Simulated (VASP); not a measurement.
# K3Li (Cm) in VASP: single point with PBEsol+D3(BJ)

Aim: the single point of K3Li with PBEsol+D3(BJ).

All numbers are computed with VASP 6.6.1; they aren't measurements. Logs are shortened: lines on timing, memory, paths and dates and some standing lists are left out, and cuts for length are marked.

## Step 1: The cell of the first run

Symmetry: Cm, No. 8, monoclinic system. The conventional cell has a = 8.747 Å, b = 8.747 Å, c = 6.185 Å, α = 90.00°, β = 90.00°, γ = 90.00°. Within 5.7 Å of K (site symmetry m) lie 4 Li at 4.36 to 4.38 Å and 8 K at 4.36 to 4.38 Å. Within 5.7 Å of K (site symmetry 1) lie 8 K at 4.36 to 4.38 Å and 4 Li at 4.37 to 4.38 Å. Li (site symmetry m) has 12 K at 4.36 to 4.38 Å within 5.7 Å.

## Step 2: Single point, PBEsol+D3(BJ)

Input file INCAR:

```
ALGO = Normal ; EDIFF = 1E-6
ENCUT = 520 ; GGA = PS
ISIF = 2 ; ISMEAR = -1
IVDW = 12 ; LASPH = T
LCHARG = F ; LREAL = F
LWAVE = F ; NBANDS = 23
NELM = 60 ; PREC = Accurate
SIGMA = 0.1
```

Input file KPOINTS:

```
k-points
0
Gamma
  3 3 3
```

Input file POSCAR:

```
K3Li
1.0
    6.1851970000      0.0000000000      0.0000000000
    0.0000000000      6.1851970000      0.0000000000
    0.0000000000      0.0000000000      6.1851970000
K Li
3 1
Direct
    0.0000000000      0.5000000000      0.5000000000
    0.5009346089     -0.0011875620      0.5018899716
    0.5009346089      0.4981100284      0.0011875620
    0.0010529859     -0.0012362477      0.0012362477
```

Potentials or basis: VASP PAW PBE potentials, release 64 (K_sv, Li_sv).

Command:

```bash
cat potpaw_PBE.64/K_sv/POTCAR potpaw_PBE.64/Li_sv/POTCAR > POTCAR
mpirun -np 1 vasp_std > vasp.out
```

OUTCAR:

```text
EDIFF = 1E-6
   ENCUT = 520
   GGA = PS
   ISIF = 2
   ISMEAR = -1
   IVDW = 12
   LASPH = T
   LREAL = F
   NELM = 60
   PREC = Accurate
 IVDW          = 12

 ion  position               nearest neighbor table
   1  0.000  0.500  0.500-
   2  0.501  0.999  0.502-
   3  0.501  0.498  0.001-
   4  0.001  0.999  0.001-

  LATTYP: Found a simple cubic cell.
 ALAT       =     6.1851970000

  Lattice vectors:

 A1 = (   6.1851970000,   0.0000000000,   0.0000000000)
 A2 = (   0.0000000000,   6.1851970000,   0.0000000000)
 A3 = (   0.0000000000,   0.0000000000,   6.1851970000)

Analysis of symmetry for initial positions (statically):
=====================================================================
 Subroutine PRICEL returns:
 Original cell was already a primitive cell.

 Routine SETGRP: Setting up the symmetry group for a
 simple cubic supercell.

 Subroutine GETGRP returns: Found  2 space group operations
 (whereof  2 operations were pure point group operations)
 out of a pool of 48 trial point group operations.

The static configuration has the point symmetry C_1h.

Analysis of symmetry for dynamics (positions and initial velocities):
=====================================================================
 Subroutine PRICEL returns:
 Original cell was already a primitive cell.

 Routine SETGRP: Setting up the symmetry group for a
 simple cubic supercell.

 Subroutine GETGRP returns: Found  2 space group operations
 (whereof  2 operations were pure point group operations)
 out of a pool of 48 trial point group operations.

The dynamic configuration has the point symmetry C_1h.

 Subroutine INISYM returns: Found  2 space group operations
 (whereof  2 operations are pure point group operations),
 and found     1 'primitive' translations

----------------------------------------------------------------------------------------

                                     Primitive cell

  volume of cell :     236.6250

  direct lattice vectors                    reciprocal lattice vectors
     6.185197000  0.000000000  0.000000000     0.161676338  0.000000000  0.000000000
     0.000000000  6.185197000  0.000000000     0.000000000  0.161676338  0.000000000
     0.000000000  0.000000000  6.185197000     0.000000000  0.000000000  0.161676338

  length of vectors
     6.185197000  6.185197000  6.185197000     0.161676338  0.161676338  0.161676338

  position of ions in fractional coordinates (direct lattice)
     0.000000000  0.500000000  0.500000000
     0.500934609  0.998812438  0.501889972
     0.500934609  0.498110028  0.001187562
     0.001052986  0.998763752  0.001236248

  ion indices of the primitive-cell ions
   primitive index   ion index
                 1           1
                 2           2
                 3           3
                 4           4

----------------------------------------------------------------------------------------

 KPOINTS: k-points

Automatic generation of k-mesh.
 Grid dimensions read from file:
 generate k-points for:    3    3    3

 Generating k-lattice:

  Cartesian coordinates                     Fractional coordinates (reciprocal lattice)
     0.053892113  0.000000000  0.000000000     0.333333333  0.000000000  0.000000000
     0.000000000  0.053892113  0.000000000     0.000000000  0.333333333  0.000000000
     0.000000000  0.000000000  0.053892113     0.000000000  0.000000000  0.333333333

  Length of vectors
     0.053892113  0.053892113  0.053892113

  Shift w.r.t. Gamma in fractional coordinates (k-lattice)
     0.000000000  0.000000000  0.000000000

 Subroutine IBZKPT returns following result:
 ===========================================

 Found     10 irreducible k-points:

 Following reciprocal coordinates:
            Coordinates               Weight
  0.000000  0.000000  0.000000      1.000000
  0.333333  0.000000  0.000000      2.000000
  0.000000  0.333333  0.000000      4.000000
  0.333333  0.333333  0.000000      4.000000
  0.000000  0.333333  0.333333      2.000000
  0.333333  0.000000  0.333333      4.000000
  0.000000 -0.333333  0.333333      2.000000
  0.333333  0.333333  0.333333      4.000000
 -0.333333 -0.333333  0.333333      2.000000
  0.333333 -0.333333  0.333333      2.000000
   k-points           NKPTS =     10   k-points in BZ     NKDIM =     10   number of bands    NBANDS=     23
   number of dos      NEDOS =    301   number of ions     NIONS =      4
   total plane-waves  NPLWV = 110592
   dimension x,y,z NGX =    48 NGY =   48 NGZ =   48
   dimension x,y,z NGXF=    96 NGYF=   96 NGZF=   96
   ions per type =               3   1
   NGX,Y,Z   is equivalent  to a cutoff of  12.90, 12.90, 12.90 a.u.
   NGXF,Y,Z  is equivalent  to a cutoff of  25.80, 25.80, 25.80 a.u.
 SYSTEM =  unknown system
   PREC   = accura    normal or accurate (medium, high low for compatibility)
   ISTART =      0    job   : 0-new  1-cont  2-samecut
   ICHARG =      2    charge: 1-file 2-atom 10-const
   ISPIN  =      1    spin polarized calculation?
   LNONCOLLINEAR =      F non collinear calculations
   LSORBIT =      F    spin-orbit coupling
   LASPH  =      T    aspherical Exc in radial PAW
   ENCUT  =  520.0 eV  38.22 Ry    6.18 a.u.  11.50 11.50 11.50*2*pi/ulx,y,z
   NELM   =     60;   NELMIN=  2; NELMDL= -5     # of ELM steps
   EDIFF  = 0.1E-05   stopping-criterion for ELM
   LREAL  =      F    real-space projection
   EDIFFG = 0.1E-04   stopping-criterion for IOM
   NSW    =      0    number of steps for IOM
   IBRION =     -1    ionic relax: 0-MD 1-quasi-New 2-CG
   NFREE  =      0    steps in history (QN), initial steepest desc. (CG)
   ISIF   =      2    stress and relaxation
   ISYM   =      2    0-nonsym 1-usesym 2-fastsym
   POTIM  = 0.5000    time-step for ionic-motion
   TEBEG  =    0.0;   TEEND  =   0.0 temperature during run
   PSTRESS=    0.0 pullay stress
   NELECT =      30.0000    total number of electrons
   NUPDOWN=      -1.0000    fix difference up-down
   EMIN   =  10.00;   EMAX   =-10.00  energy-range for DOS
   EFERMI =   0.00;   METHOD = LEGACY
   ISMEAR =    -1;   SIGMA  =   0.10  broadening in eV -4-tet -1-fermi 0-gaus
   EFERMI_NEDOS =   21; number of points for ismear=-14 and -15
   IALGO  =     38    algorithm
   IMIX   =      4    mixing-type and parameters
     AMIX     =   0.40;   BMIX     =  1.00
     AMIX_MAG =   1.60;   BMIX_MAG =  1.00
  volume/ion in A,a.u.               =      59.16       399.21
  Fermi-wavevector in a.u.,A,eV,Ry     =   0.822423  1.554153  9.202694  0.676379
  Thomas-Fermi vector in A             =   1.933755
   LORBIT       =      0    0 simple, 1 ext, 2 COOP (PROOUT), +10 PAW based schemes
   GGA     = PS    functional components
   LHFCALC =     F    Hartree Fock is set to
   AEXX    =    0.0000 exact exchange contribution
   IVDW    =    12    specifies the selected vdW correction
   LEPSILON=     F    determine dielectric tensor
   LRPA    =     F    only Hartree local field effects (RPA)
 non-spin polarized calculation
  energy-cutoff  :      520.00
  volume of cell :      236.62
 maximum number of plane-waves:      6403
 NGX is ok and might be reduce to    48
   NGX = 23   NGY = 23   NGZ = 23

 number of electron      30.0000004 magnetization

 Free energy of the ion-electron system (eV)
  ---------------------------------------------------
  ext. energy  EPLUGINS =         0.00000000
  ---------------------------------------------------
  free energy    TOTEN  =        -4.88594347 eV

  energy without entropy =       -4.73936937  energy(sigma->0) =       -4.81265642

 E-fermi :  -0.1508     XC(G=0):  -5.9190

 val. band max:       -0.2512991845   @ k =   0.3333   0.3333   0.0000
 cond. band min:      -0.0262813261   @ k =   0.3333  -0.3333   0.3333
 fundamental gap:      0.2250178584
 Fermi energy:        -0.1508399114

 k-point     1 :       0.0000    0.0000    0.0000
  band No.  band energies     occupation
      1     -47.4427      2.00000
      2     -31.9496      2.00000
      3     -31.9391      2.00000
      4     -31.9391      2.00000
      5     -15.5491      2.00000
      6     -15.5490      2.00000
[... 15 lines left out ...]
     22       2.7177      0.00000
     23       2.7177      0.00000

 k-point     2 :       0.3333    0.0000    0.0000
  band No.  band energies     occupation
      1     -47.4427      2.00000
      2     -31.9473      2.00000
      3     -31.9413      2.00000
      4     -31.9391      2.00000
      5     -15.5383      2.00000
      6     -15.5382      2.00000
[... 15 lines left out ...]
     22       2.9932      0.00000
     23       3.2385      0.00000

 k-point     3 :       0.0000    0.3333    0.0000
  band No.  band energies     occupation
      1     -47.4427      2.00000
      2     -31.9473      2.00000
      3     -31.9413      2.00000
      4     -31.9391      2.00000
      5     -15.5383      2.00000
      6     -15.5382      2.00000
[... 15 lines left out ...]
     22       2.9933      0.00000
     23       3.2395      0.00000

 k-point     4 :       0.3333    0.3333    0.0000
  band No.  band energies     occupation
      1     -47.4427      2.00000
      2     -31.9455      2.00000
      3     -31.9417      2.00000
      4     -31.9405      2.00000
      5     -15.5518      2.00000
      6     -15.5259      2.00000
[... 15 lines left out ...]
     22       2.9298      0.00000
     23       3.0824      0.00000

 k-point     5 :       0.0000    0.3333    0.3333
  band No.  band energies     occupation
      1     -47.4427      2.00000
      2     -31.9455      2.00000
      3     -31.9417      2.00000
      4     -31.9405      2.00000
      5     -15.5518      2.00000
      6     -15.5259      2.00000
[... 70 lines left out ...]
 k-point     8 :       0.3333    0.3333    0.3333
  band No.  band energies     occupation
      1     -47.4427      2.00000
      2     -31.9443      2.00000
      3     -31.9417      2.00000
      4     -31.9416      2.00000
      5     -15.5786      2.00000
      6     -15.5121      2.00000
[... 15 lines left out ...]
     22       3.7374      0.00000
     23       3.7402      0.00000

 k-point     9 :      -0.3333   -0.3333    0.3333
  band No.  band energies     occupation
      1     -47.4427      2.00000
      2     -31.9443      2.00000
      3     -31.9417      2.00000
      4     -31.9417      2.00000
      5     -15.5786      2.00000
      6     -15.5120      2.00000
[... 15 lines left out ...]
     22       3.7366      0.00000
     23       3.7414      0.00000

 k-point    10 :       0.3333   -0.3333    0.3333
  band No.  band energies     occupation
      1     -47.4427      2.00000
      2     -31.9443      2.00000
      3     -31.9417      2.00000
      4     -31.9417      2.00000
      5     -15.5786      2.00000
      6     -15.5121      2.00000
[... 15 lines left out ...]
     22       3.7367      0.00000
     23       3.7414      0.00000

------------------------ aborting loop because EDIFF is reached ----------------------------------------

 Edisp (eV)   -0.49387

 E8    (eV) :    -0.3614

  FORCE on cell =-STRESS in cart. coord.  units (eV):
  Direction    XX          YY          ZZ          XY          YZ          ZX
  --------------------------------------------------------------------------------------
  -------------------------------------------------------------------------------------
  Total      -0.67118    -0.67110    -0.67110    -0.00000     0.00004     0.00000
  in kB      -4.54451    -4.54400    -4.54400    -0.00000     0.00027     0.00000
  external pressure =       -4.54 kB  Pullay stress =        0.00 kB

 VOLUME and BASIS-vectors are now :
 -----------------------------------------------------------------------------
  energy-cutoff  :      520.00
  volume of cell :      236.62
      direct lattice vectors                 reciprocal lattice vectors
     6.185197000  0.000000000  0.000000000     0.161676338  0.000000000  0.000000000
     0.000000000  6.185197000  0.000000000     0.000000000  0.161676338  0.000000000
     0.000000000  0.000000000  6.185197000     0.000000000  0.000000000  0.161676338

 POSITION                                       TOTAL-FORCE (eV/Angst)
 -----------------------------------------------------------------------------------
      0.00000      3.09260      3.09260         0.004741     -0.002952      0.002952
      3.09838      6.17785      3.10429        -0.002142      0.001208     -0.001462
      3.09838      3.08091      0.00735        -0.002142      0.001462     -0.001208
      0.00651      6.17755      0.00765        -0.000456      0.000282     -0.000282
 -----------------------------------------------------------------------------------
    total drift:                               -0.000004      0.000128     -0.000128

  FREE ENERGIE OF THE ION-ELECTRON SYSTEM (eV)
  ---------------------------------------------------
  free  energy   TOTEN  =        -5.3798184353 eV

  energy  without entropy=       -5.2332443368  energy(sigma->0) =       -5.30653139
```

Wall time 55 s (1 thread of Intel Xeon (Emerald Rapids), shared host); peak memory 0.33 GiB.

Results:

| Property | Result |
| --- | --- |
| Free energy | -5.3798 eV |
| Largest force | 0.006 eV/Å |
| Band gap on the k mesh | zero (bands 15 and 16 overlap by 0.78 eV) |
| Dispersion energy per atom | -0.123 eV |

Forces in eV/Å, atoms in the order of the input:
```
K    0.005 -0.003  0.003
K   -0.002  0.001 -0.001
K   -0.002  0.001 -0.001
Li   0.000  0.000  0.000
```

Levels at points of the mesh, in eV from the Fermi level:
| k point | band 12 | band 13 | band 14 | band 15 | band 16 | band 17 | band 18 | band 19 |
| --- | --- | --- | --- | --- | --- | --- | --- | --- |
| (0.00, 0.00, 0.00) | -15.30 | -15.30 | -2.30 | 0.68 | 1.43 | 1.43 | 1.43 | 1.55 |

Caveat: the cutoff is under 1.25 times the usual one of these potentials, so pressure, stress and relaxed cells hold a basis-set (Pulay) error; the PAW data sets were made with another functional, which shifts forces and pressure a little.

The gap in the log of VASP goes by the Fermi energy; the results here count the filled bands.